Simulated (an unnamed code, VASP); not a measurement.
# Cross-check of MnAs between VASP and the unnamed code, part 2 of 2

Wanted: the spread between two codes on one cell, functional and k mesh. The cell is taken from a series of VASP runs on this material, whose earlier steps may have relaxed, scaled or displaced it; both programs get it as it stands.

VASP 6.6.1 and the unnamed code.

So far: The starting structure; VASP: relaxation of cell and atoms, PBEsol with D3(BJ).

### Step 3. The unnamed code: relaxation of cell and atoms, PBEsol with D3(BJ)

Level of this step: the unnamed code beside VASP: Kohn-Sham DFT, plane waves, PBEsol with D3(BJ) (unnamed code).

The unnamed code runs on its default PAW (the set named soft_2) files.

The same cell, functional, mesh and smearing now go to the unnamed code, which takes its cutoff from its data sets.

input.yaml

```yaml
crystal:
  lattice:
    - [3.5209655853, 0.0, 0.0]
    - [-1.7604827927, 3.0492456427, 0.0]
    - [0.0, 0.0, 5.2820214469]
  atoms:
    - { symbol: As, position: [0.3333333333, 0.6666666667, 0.25] }
    - { symbol: As, position: [0.6666666667, 0.3333333333, 0.75] }
    - { symbol: Mn, position: [0.0, 0.0, 0.5], spin: 4.0 }
    - { symbol: Mn, position: [0.0, 0.0, 0.0], spin: 4.0 }
hamiltonian:
  xc: pbesol
  pseudopotentials: { kind: paw }
  dispersion: d3bj
magnetization:
  spin_polarized: true
kpoints:
  mp_grid: { grid: [12, 12, 6] }
scf:
  occupations: { method: methfessel_paxton, width: 0.15 }
relax:
  f_tol: 0.01
  max_steps: 60
  cell: { stress_tol: 0.05 }
output:
  forces: true
  stress: true
```

Launch:

```console
$ dft run input.yaml --threads 4 --pin off --max-ram 9216MiB --backend cpu --events-out ev --progress --plain --runs-dir out
```

Numbers of over 12 decimals in the logs are rounded to 6 here.

What it wrote:

```text
Engine: dft, aarch64-unknown-linux-gnu
Pseudopotentials: kind: paw
Pseudopotential: As, paw, valence charge 15, recommended cutoff 420 eV (normal), As.paw
Pseudopotential: Mn, paw, valence charge 15, recommended cutoff 420 eV (normal), Mn.paw
Functional definition: PBEsol
  exchange = pbesol_x
  correlation = pbesol_c
Crystal: 4 atoms, lattice volume = 56.709 Å³
Basis set: ecut = 420 eV, 1103 PW (Γ), exchange–correlation on 48×48×72 points (8 copies of the dense FFT grid, shifted against one another)
Bands: 41, of which v1, the nominal top of the filled ones, is band 30 counted from 1 (29 counted from 0)
Symmetry: 24 space group operations
Space group: P63/mmc (ITA 194), of the structure as read, at distance tolerance 3.8e-5 Å
Magnetic group: BNS 194.263 (UNI 1493), of the structure as read, at distance tolerance 3.8e-5 Å
k-points: 76 of 864
Non-local potential: As, projectors of the file, l = 0: 2, l = 1: 2, l = 2: 3, l = 3: 1
Non-local potential: Mn, projectors of the file, l = 0: 3, l = 1: 2, l = 2: 3, l = 3: 1
PAW form: soft (Blöchl's): semilocal exchange-correlation on the pseudo side does not see the compensation charge
PAW frozen core: As, regenerated for the run's functional, and the local potential with it (the file was generated under x = pbe(κ = 0.804, μ = 0.219515), c = pbe(β = 0.066725))
PAW frozen core: Mn, regenerated for the run's functional, and the local potential with it (the file was generated under x = pbe(κ = 0.804, μ = 0.219515), c = pbe(β = 0.066725))
PAW one-centre angular grid: As, 590 points (default); XC on 64 Gauss nodes
PAW one-centre angular grid: Mn, 590 points (default); XC on 64 Gauss nodes
Initial density: superposition of atomic densities (chi_scale 0.1, normalization cell)
Starting moments: Σ|m| = 8 μB on 2 of 4 sites
Initial wavefunctions: pseudopotential atomic-orbital guess
Functional: x = pbesol(κ = 0.804, μ = 0.123457), c = pbesol(β = 0.046)
iter 1 solved again at ethr=2.04e-3 eV; its pass at ethr=3.10e-3 eV (dr2=1.23e0 eV) is discarded
SCF iter   1: F=—  HF=-17363.846234 eV  |F-HF|=—  |Δ(HF+E_count)|=         —  Δρ=5.50e-2 (↑5.50e-2 ↓2.67e-2)  dr2=1.23e0  dr2_m=6.16e-1  M=6.408 μB ∫|m|=6.965 μB  β_m=0.30  ethr=2.04e-3  ⟨swp⟩=1.0  Hψ=28956  notcnv=0
Mixer restart at iter 1: flushing history
preconditioner: auto → Kerker (q_TF=auto, 2.754 Å⁻¹)  [metal: Δε(μ)=0.015 eV  Ē_g=9.739 eV  σ=0.150 eV  W_gap=0.06  n_scr=22 (ndim 8)  ℏωp=24.2 eV  f_vac=0.000  D(μ)=2.21/eV (n_scr^D=22)]
spin=Collinear: Kerker preconditioning applied to the charge; magnetization (m = ρ↑ − ρ↓) channel mixes plain (no charge-response kernel on spin).
SCF iter   2: F=—  HF=-17363.767043 eV  |F-HF|=—  |Δ(HF+E_count)|=   7.92e-2  Δρ=2.86e-2 (↑2.86e-2 ↓2.78e-2)  dr2=3.13e-1  dr2_m=3.28e-1  M=6.244 μB ∫|m|=6.868 μB  β_m=0.47  ethr=2.04e-3  ⟨swp⟩=2.4  Hψ=8461  notcnv=0
SCF iter   3: F=—  HF=-17364.961279 eV  |F-HF|=—  |Δ(HF+E_count)|=    1.19e0  Δρ=2.92e-2 (↑1.68e-2 ↓2.92e-2)  dr2=3.58e-1  dr2_m=2.36e-1  M=5.850 μB ∫|m|=6.550 μB  β_m=0.74  ethr=5.21e-4  ⟨swp⟩=2.1  Hψ=8582  notcnv=0  defer=386
SCF iter   4: F=—  HF=-17365.791043 eV  |F-HF|=—  |Δ(HF+E_count)|=   8.30e-1  Δρ=2.23e-2 (↑9.45e-3 ↓2.23e-2)  dr2=2.79e-1  dr2_m=1.14e-1  M=5.476 μB ∫|m|=6.140 μB  β_m=0.54  ethr=5.21e-4  ⟨swp⟩=2.0  Hψ=8490  notcnv=0  defer=396
SCF iter   5: F=—  HF=-17366.037004 eV  |F-HF|=—  |Δ(HF+E_count)|=         —  Δρ=3.40e-2 (↑3.40e-2 ↓2.54e-2)  dr2=4.75e-2  dr2_m=4.48e-1  M=4.632 μB ∫|m|=5.140 μB  β_m=0.87  ethr=4.65e-4  ⟨swp⟩=2.0  Hψ=9302  notcnv=0  defer=532
Mixer restart at iter 5: flushing history
SCF iter   6: F=—  HF=-17366.040556 eV  |F-HF|=—  |Δ(HF+E_count)|=   3.55e-3  Δρ=9.22e-3 (↑2.70e-3 ↓9.22e-3)  dr2=3.82e-2  dr2_m=1.54e-2  M=4.574 μB ∫|m|=5.075 μB  β_m=0.93  ethr=7.92e-5  ⟨swp⟩=2.0  Hψ=11538  notcnv=0  defer=554
SCF iter   7: F=—  HF=-17366.062542 eV  |F-HF|=—  |Δ(HF+E_count)|=   2.20e-2  Δρ=1.32e-2 (↑1.32e-2 ↓3.15e-3)  dr2=4.27e-2  dr2_m=3.02e-2  M=4.415 μB ∫|m|=4.891 μB  β_m=0.76  ethr=6.37e-5  ⟨swp⟩=2.1  Hψ=11978  notcnv=0  defer=527
SCF iter   8: F=—  HF=-17366.040534 eV  |F-HF|=—  |Δ(HF+E_count)|=   2.20e-2  Δρ=9.95e-4 (↑5.23e-4 ↓9.95e-4)  dr2=1.27e-3  dr2_m=1.70e-4  M=4.447 μB ∫|m|=4.927 μB  β_m=0.88  ethr=6.37e-5  ⟨swp⟩=2.0  Hψ=12282  notcnv=0  defer=547
SCF iter   9: F=—  HF=-17366.040285 eV  |F-HF|=—  |Δ(HF+E_count)|=   2.49e-4  Δρ=6.40e-4 (↑3.40e-4 ↓6.40e-4)  dr2=3.98e-4  dr2_m=1.71e-5  M=4.434 μB ∫|m|=4.908 μB  β_m=0.94  ethr=2.12e-6  ⟨swp⟩=1.9  Hψ=7742  notcnv=0  defer=546
SCF iter  10: F=—  HF=-17366.040431 eV  |F-HF|=—  |Δ(HF+E_count)|=   1.46e-4  Δρ=2.32e-4 (↑1.91e-4 ↓2.32e-4)  dr2=8.22e-5  dr2_m=4.60e-7  M=4.443 μB ∫|m|=4.919 μB  β_m=0.97  ethr=6.63e-7  ⟨swp⟩=1.8  Hψ=7193  notcnv=0  defer=547
SCF iter  11: F=—  HF=-17366.022021 eV  |F-HF|=—  |Δ(HF+E_count)|=         —  Δρ=6.37e-4 (↑4.73e-4 ↓6.37e-4)  dr2=2.95e-5  dr2_m=1.51e-4  M=4.463 μB ∫|m|=4.937 μB  β_m=0.97  ethr=1.37e-7  ⟨swp⟩=2.0  Hψ=9639  notcnv=0  defer=548
Mixer restart at iter 11: flushing history
iteration 11: the input's own smearing fills from here on; a Gaussian of 0.15 eV has filled iterations ahead of it
SCF iter  12: F=—  HF=-17366.022067 eV  |F-HF|=—  |Δ(HF+E_count)|=   4.55e-5  S|Δr|=    0.00e0  Δρ=4.88e-4 (↑4.88e-4 ↓1.68e-4)  dr2=5.09e-5  dr2_m=5.40e-5  M=4.470 μB ∫|m|=4.945 μB  β_m=0.99  ethr=4.91e-8  ⟨swp⟩=2.0  Hψ=9941  notcnv=0  defer=548
SCF iter  13: F=—  HF=-17366.022112 eV  |F-HF|=—  |Δ(HF+E_count)|=   4.55e-5  S|Δr|=    0.00e0  Δρ=5.25e-4 (↑1.97e-4 ↓5.25e-4)  dr2=2.51e-4  dr2_m=1.75e-5  M=4.477 μB ∫|m|=4.951 μB  β_m=0.88  ethr=4.91e-8  ⟨swp⟩=2.2  Hψ=10428  notcnv=0  defer=548
SCF iter  14: F=—  HF=-17366.022082 eV  |F-HF|=—  |Δ(HF+E_count)|=   3.04e-5  S|Δr|=    0.00e0  Δρ=1.56e-4 (↑1.56e-4 ↓3.84e-5)  dr2=7.96e-6  dr2_m=3.60e-6  M=4.482 μB ∫|m|=4.958 μB  β_m=0.75  ethr=4.91e-8  ⟨swp⟩=2.0  Hψ=10355  notcnv=0  defer=548
SCF iter  15: F=—  HF=-17366.022078 eV  |F-HF|=—  |Δ(HF+E_count)|=   3.47e-6  S|Δr|=    0.00e0  Δρ=2.52e-5 (↑2.52e-5 ↓1.65e-5)  dr2=9.17e-8  dr2_m=1.90e-7  M=4.484 μB ∫|m|=4.960 μB  β_m=0.79  ethr=1.33e-8  ⟨swp⟩=2.0  Hψ=9506  notcnv=0  defer=548
SCF iter  16: F=-17366.022078 eV  HF=-17366.022078 eV  |F-HF|=2.10e-9  |Δ(HF+E_count)|=   4.95e-8  S|Δr|=    0.00e0  Δρ=8.26e-6 (↑4.58e-6 ↓8.26e-6)  dr2=2.38e-8  dr2_m=1.62e-8  M=4.484 μB ∫|m|=4.961 μB  ethr=1.53e-10  ⟨swp⟩=4.2  Hψ=19857  notcnv=0
SCF 1 converged in 16 iterations: F = -17366.022078 eV  dr2 = 2.38e-8
  greatest PAW one-centre occupation: 1.001 electrons in one spin orbital (limit 2), on the Mn atom at site 3 (counted from 0), in its partial waves of l = 1
relax step   1: F+E_penalty+E_count = -17366.02207834 eV  Δ(F+E_penalty+E_count) = +0.000e0 eV  max|allowed force component| = 4.626e-18 eV/Å  Δτ_max = 0.0000 Å  P = -0.350 GPa  Ω = 56.709 Å³  (16 SCF iters, dr2 threshold 1.00e-7 eV, accepted)
[...]
relax step   2: F+E_penalty+E_count = -17366.02227020 eV  Δ(F+E_penalty+E_count) = -1.919e-4 eV  max|allowed force component| = 1.156e-17 eV/Å  Δτ_max = 0.0000 Å  P = -0.188 GPa  Ω = 56.614 Å³  energy of the carried Pulay correction = +2.151e-5 eV  (5 SCF iters, dr2 threshold 3.54e-7 eV, accepted)
[...]
relax step   3: F+E_penalty+E_count = -17366.02237606 eV  Δ(F+E_penalty+E_count) = -1.059e-4 eV  max|allowed force component| = 1.561e-17 eV/Å  Δτ_max = 0.0000 Å  P = +0.002 GPa  Ω = 56.496 Å³  energy of the carried Pulay correction = +4.769e-5 eV  (6 SCF iters, dr2 threshold 1.12e-7 eV, accepted)
[...]
relax step   4: F+E_penalty+E_count = -17366.02232586 eV  Δ(F+E_penalty+E_count) = +5.020e-5 eV  max|allowed force component| = 2.082e-17 eV/Å  Δτ_max = 0.0000 Å  P = +0.001 GPa  Ω = 56.496 Å³  stress off target by 1.48e-2 GPa  SCF on the basis re-selected at this cell (its energy is not comparable with the rows above)  (6 SCF iters)
basis re-selected at this cell: Δ(F+E_penalty+E_count) = +5.020e-5 eV, ΔP = -0.001 GPa vs the last step (what re-selecting the basis moved, of the pressure what is left beyond the Pulay correction that the steps carried, after the strain that the cell walked since its last selection, with what the two solves' SCF thresholds leave and, on support functions, any second-order correction that the steps lacked; it is no m [...]
SCF converged after 6 iterations
Stability not checked: this state was not tested for a lower state beside it, because cold or Methfessel-Paxton smearing, or corrected tetrahedra, fill the levels in a way that the test cannot read (fill_not_monotonic; see scf.lower_state_search)
Magnetization: 4.4336 μB (32.2168 up, 27.7832 down)
Absolute magnetization: 4.9020 μB (∫|ρ↑−ρ↓|, with the PAW one-centre terms)
Spin contamination: 0.1070 ħ² per cell (⟨S²⟩ above its minimum at these occupations)
Per-site moments (μB) at R_I (Å): [(-0.069286, 0.998620), (-0.069286, 0.998620), (2.182977, 0.998620), (2.182977, 0.998620)]
Free energy (F): -17366.022326 eV
Harris-Foulkes:  -17366.022326 eV  (|F-HF|=1.46e-11)
Internal energy: -17366.021744 eV  (E = F + TS)
E sigma→0 (E₀):  -17366.022181 eV
Entropy (-TS):   -0.000581 eV (-0.145 meV/atom)
Fermi energy:    16.406647 eV
--- Per-component energies (eV) ---
  E_band       = -734.921435
  E_kinetic    = 829.682435
  E_local      = -6445.123811  (includes V_loc(G=0)·N_el)
  E_nonlocal   = -845.853505
  E_hartree    = 3161.656532
  E_xc         = -388.060589
  E_vxc        = -455.400745  (∫ρ·V_xc dr)
  E_paw        = -6131.731446  (= ΣΔE_a)
  E_vpaw       = -141.539169  (= ΣTr[D̂ρ^β])
  E_aug_tail   = -0.000003  (compensation charges beyond the density's cutoff)
  E_ewald      = -7547.249273
  E_disp       = -1.614244  (pairwise vdW)
  E_core_change = 2.272158  (= ΣΔE_core)
  E_smearing   = -0.000581  (= −TS)
  E_closure    = 0.000000  (closes the sum)
  Σ components = -17366.022326   (vs F -17366.022326, Δ=0.00e0)
--- Forces (eV/Å), atoms counted from 1 ---
  atom   1  As     0.00000000    -0.00000000     0.00000000
  atom   2  As    -0.00000000     0.00000000     0.00000000
  atom   3  Mn    -0.00000000    -0.00000000     0.00000000
  atom   4  Mn    -0.00000000     0.00000000    -0.00000000
  max |Σ_I F_I| component: 1.05e-29 eV/Å
--- Stress (GPa, compression-positive) ---
       -0.005916       0.000000       0.000000
       -0.000000      -0.005916       0.000000
        0.000000       0.000000       0.014755
  P = ⅓ Tr σ = 0.0010 GPa (0.010 kbar)
--- Relaxed structure (3 steps of the walk, 3 accepted, 1 SCFs on fresh bases) ---
  F+E_penalty+E_count = -17366.02232586 eV   max|allowed force component| = 2.082e-17 eV/Å   (the final SCF, on the basis selected at the relaxed cell)
  cell:  # Å, volume = 56.4964 Å³
    - [3.514707, 2.881623692914917e-11, 0.0]
    - [-1.757353, 3.043825, 0.0]
    - [0.0, 0.0, 5.280948]
  atoms:
    - { symbol: As, position: [0.333333, 0.666667, 0.25] }
    - { symbol: As, position: [0.666667, 0.333333, 0.750000] }
    - { symbol: Mn, position: [0, 0, 0.5] }
    - { symbol: Mn, position: [0, 0, 0] }
```

The job ended after 20 s (4 threads of Arm Neoverse V1, shared host; peak memory 0.57 GiB).

### Step 4. Differences

Known differences besides the potentials themselves: both relaxations stop at a tolerance, which leaves soft axes loose, and VASP keeps its plane-wave basis; the data sets hold 60 valence electrons in the unnamed code (default PAW (the set named soft_2) files) and 36 in VASP; the cutoff is 420 eV in the unnamed code and 450 eV in VASP; the unnamed code makes its cores anew for this functional, VASP keeps those of its PBE data sets; the unnamed code adds a Pulay correction to the stress that steers its cell, VASP none; site moments are counted in spheres of each program's own size. Total energies have different zeros and are not compared.

Compared:

```tsv
quantity	unnamed code	VASP	difference
volume (Å³)	56.50	56.51	-0.02 %
edge a after relaxation, in the typed setting (Å)	3.515	3.514	+0.02 %
edge c after relaxation, in the typed setting (Å)	5.281	5.284	-0.05 %
total moment (μB)	4.43	4.41	+0.02
moment on Mn3 (μB)	2.18	2.25	-0.07
moment on Mn4 (μB)	2.18	2.25	-0.07
moment on As1 (μB)	-0.07	-0.08	+0.01
moment on As2 (μB)	-0.07	-0.08	+0.01
```

The walks stopped with 0.00 GPa left in the unnamed code and -0.05 GPa in VASP; each walk ends within a tolerance, so the volume difference is uncertain by about these residues over the bulk modulus, most in soft cells.

### Step 5. VASP: relaxation of cell and atoms, r2SCAN

The relaxed volume is the usual yardstick between codes: its relative difference is about their pressure difference at one cell divided by the bulk modulus. The cell compared in this pair holds 70.39 Å³, against 56.71 Å³ for the pair before.

INCAR

```
SYSTEM = MnAs
PREC = Accurate
ENCUT = 450
EDIFF = 1E-06
NELM = 100
ISMEAR = 1
SIGMA = 0.15
LREAL = .FALSE.
ALGO = Normal
METAGGA = R2SCAN
LASPH = .TRUE.
NBANDS = 31
ISPIN = 2
MAGMOM = 0 0 4 4
LMAXMIX = 4
LORBIT = 11
LWAVE = .FALSE.
LCHARG = .FALSE.
KPAR = 8
IBRION = 2
NSW = 50
ISIF = 3
EDIFFG = -0.006
```

POSCAR

```
MnAs
1.0
    3.7558239686      0.0000000000      0.0000000000
   -1.8779119843      3.2526389689      0.0000000000
    0.0000000000      0.0000000000      5.7618927829
As Mn
2 2
Direct
    0.3333333333      0.6666666667      0.2500000000
    0.6666666667      0.3333333333      0.7500000000
    0.0000000000      0.0000000000      0.5000000000
    0.0000000000      0.0000000000      0.0000000000
```

KPOINTS

```
Automatic mesh
0
Gamma
12 12 6
0 0 0
```

The projector-augmented-wave data sets are As and Mn_pv (PBE family, release 64).

Launch:

```console
$ mpirun -np 8 vasp_std
```

What it wrote:

```text
[banner, memory and clock lines left out]
running    8 mpi-ranks, on    1 nodes
[...]
[... a notice as in an earlier step ...]

 [... a notice as in an earlier step ...]

 LDA part: xc-table for (None), standard interpolation
 POSCAR, INCAR and KPOINTS ok, starting setup
[...]
entering main loop
       N       E                     dE             d eps       ncg     rms          rms(c)
DAV:   1     0.297798580288E+03    0.29780E+03   -0.18539E+04 10056   0.116E+03
DAV:   2    -0.497267767264E+02   -0.34753E+03   -0.33037E+03  9683   0.354E+02
DAV:   3    -0.688815079918E+02   -0.19155E+02   -0.18799E+02 11228   0.917E+01
DAV:   4    -0.691934882852E+02   -0.31198E+00   -0.31162E+00 10089   0.116E+01
[...]
DAV:  16    -0.608624483756E+02    0.12636E-05   -0.13103E-06  6408   0.819E-03    0.345E-03
DAV:  17    -0.608624516238E+02   -0.32483E-05   -0.32990E-07  4929   0.334E-03    0.114E-03
DAV:  18    -0.608624521243E+02   -0.50048E-06   -0.74828E-08  4936   0.175E-03
   1 F= -.60862452E+02 E0= -.60862216E+02  d E =-.608625E+02  mag=     7.4322
[... from here on, the cycles between the ionic steps are left out ...]
   2 F= -.60864794E+02 E0= -.60864271E+02  d E =-.234219E-02  mag=     7.3609
   3 F= -.60864821E+02 E0= -.60864286E+02  d E =-.236883E-02  mag=     7.3558
   4 F= -.60864825E+02 E0= -.60864286E+02  d E =-.237324E-02  mag=     7.3536
   5 F= -.60864959E+02 E0= -.60864425E+02  d E =-.133263E-03  mag=     7.3509
   6 F= -.60865026E+02 E0= -.60864500E+02  d E =-.200987E-03  mag=     7.3471
[...]
reached required accuracy - stopping structural energy minimisation
```

OUTCAR, selected parts (step 5):

```text
  Total       -0.0027439     -0.0027439     -0.0019367      0.0000000      0.0000000      0.0000000
  in kB       -0.0632649     -0.0632649     -0.0446551      0.0000000      0.0000000      0.0000000
  external PRESSURE =      -0.0570616 kB  Pullay stress =       0.0000000 kB

 POSITION                                       TOTAL-FORCE (eV/Angst)
 -----------------------------------------------------------------------------------
     -0.00000      2.16360      1.42838        -0.000000      0.000000     -0.000000
      1.87373      1.08180      4.28514         0.000000      0.000000      0.000000
     -1.87373      3.24539      2.85676        -0.000000     -0.000000      0.000000
     -1.87373      3.24539      0.00000        -0.000000      0.000000      0.000000
 -----------------------------------------------------------------------------------
    total drift:                               -0.000000      0.000000     -0.000000

  FREE ENERGIE OF THE ION-ELECTRON SYSTEM (eV)
  ---------------------------------------------------
  free  energy   TOTEN  =       -60.8650263499 eV

  energy  without entropy=      -60.8634465074  energy(sigma->0) =      -60.86449974

 magnetization (x)
# of ion       s       p       d       tot
------------------------------------------
    1        0.020  -0.195   0.009  -0.166
    2        0.020  -0.195   0.009  -0.166
    3        0.043   0.034   3.702   3.779
    4        0.043   0.034   3.702   3.779
--------------------------------------------------
tot          0.126  -0.321   7.421   7.226

[... 2 parts as in an earlier step ...]

[... 2 further parts left out ...]
[key lines of the parts left out:]
E-fermi :   6.6717
```

### Step 6. The unnamed code: relaxation of cell and atoms, r2SCAN

The same cell, functional, mesh and smearing now go to the unnamed code, which takes its cutoff from its data sets.

The cell is taken from a series of VASP runs on this material, whose earlier steps may have relaxed, scaled or displaced it; both programs get it as it stands.

input.yaml, the sections that differ from step 3:

```yaml
crystal:
  lattice:
    - [3.7558239686, 0.0, 0.0]
    - [-1.8779119843, 3.2526389689, 0.0]
    - [0.0, 0.0, 5.7618927829]
  atoms:
    - { symbol: As, position: [0.3333333333, 0.6666666667, 0.25] }
    - { symbol: As, position: [0.6666666667, 0.3333333333, 0.75] }
    - { symbol: Mn, position: [0.0, 0.0, 0.5], spin: 4.0 }
    - { symbol: Mn, position: [0.0, 0.0, 0.0], spin: 4.0 }
hamiltonian:
  xc: r2scan
  pseudopotentials: { kind: paw }
output:
  forces: true
  stress: true
  write_density: true
  write_potential: true
  elf: true
  volumetric_format: npy
# magnetization, kpoints, scf, relax: as in step 3
```

Launch:

```console
$ dft run input.yaml --threads 4 --pin off --max-ram 9216MiB --backend cpu --events-out ev --progress --plain --runs-dir out
```

What it wrote:

```text
[...]
Crystal: 4 atoms, lattice volume = 70.389 Å³
Basis set: ecut = 500 eV, 1785 PW (Γ), exchange–correlation on 120×120×180 points (64 copies of the dense FFT grid, shifted against one another)
Bands: 41, of which v1, the nominal top of the filled ones, is band 30 counted from 1 (29 counted from 0)
Symmetry: 24 space group operations
[...]
--- Relaxed structure (3 steps of the walk, 3 accepted, 1 SCFs on fresh bases) ---
[...]
cell:  # Å, volume = 69.5554 Å³
    - [3.747382, 0.0, 0.0]
    - [-1.873691, 3.245328, 0.0]
    - [0.0, 0.0, 5.719320]
  atoms:
    - { symbol: As, position: [0.333333, 0.666667, 0.25] }
    - { symbol: As, position: [0.666667, 0.333333, 0.75] }
    - { symbol: Mn, position: [0, 0, 0.5] }
    - { symbol: Mn, position: [0, 0, 0.0] }
[key lines of the parts left out:]
SCF converged after 10 iterations
Magnetization: 7.3480 μB (33.6740 up, 26.3260 down)
Free energy (F): -17538.946467 eV
Fermi energy:    12.965449 eV
P = ⅓ Tr σ = -0.0103 GPa (-0.103 kbar)
```

Wall time 69 s (4 threads); peak memory 0.91 GiB.

### Step 7. Side by side

What differs besides the data sets and the points named for the pairs above, as far as they apply: VASP keeps PBE cores, the unnamed code makes them for the functional; the cutoff is 500 eV in the unnamed code and 450 eV in VASP. Total energies have different zeros and are not compared.

The two programs side by side:

```tsv
quantity	unnamed code	VASP	difference
volume (Å³)	69.56	69.49	+0.10 %
edge a after relaxation, in the typed setting (Å)	3.747	3.748	+0.00 %
edge c after relaxation, in the typed setting (Å)	5.719	5.713	+0.10 %
total moment (μB)	7.35	7.35	0.00
moment on Mn3 (μB)	3.74	3.78	-0.04
moment on Mn4 (μB)	3.74	3.78	-0.04
moment on As1 (μB)	-0.17	-0.17	0.00
moment on As2 (μB)	-0.17	-0.17	0.00
```

The walks stopped with -0.01 GPa left in the unnamed code and -0.01 GPa in VASP; each walk ends within a tolerance, so the volume difference is uncertain by about these residues over the bulk modulus, most in soft cells.

### Step 8. Outcome

```
difference in edge c after relaxation, in the typed setting (relaxation of cell and atoms, PBEsol with D3(BJ)) : -0.055 %
difference in edge c after relaxation, in the typed setting (relaxation of cell and atoms, r2SCAN)             : 0.10 %
```

What this shows: The difference in edge c after relaxation, in the typed setting is 0.10 % (relaxation of cell and atoms, r2SCAN), within the 1.2 % picked in this series as the mark of a large difference, as far as the stopping tolerances let one tell. How closely two codes agree says nothing of how well the functional describes the real material.

[Lines on the potential files, build, host, timing and source positions are cut from VASP's logs without a mark.]

[Logs are printed without paths, hosts, clocks, repeated set-up lines and the standing remarks that a program may print on its own settings, such as how far it seeks lower states.]

[Hosts, paths, dates, database ids (printed as entryN), source tags and the programs' standing remarks are cut or masked in the printed files.]
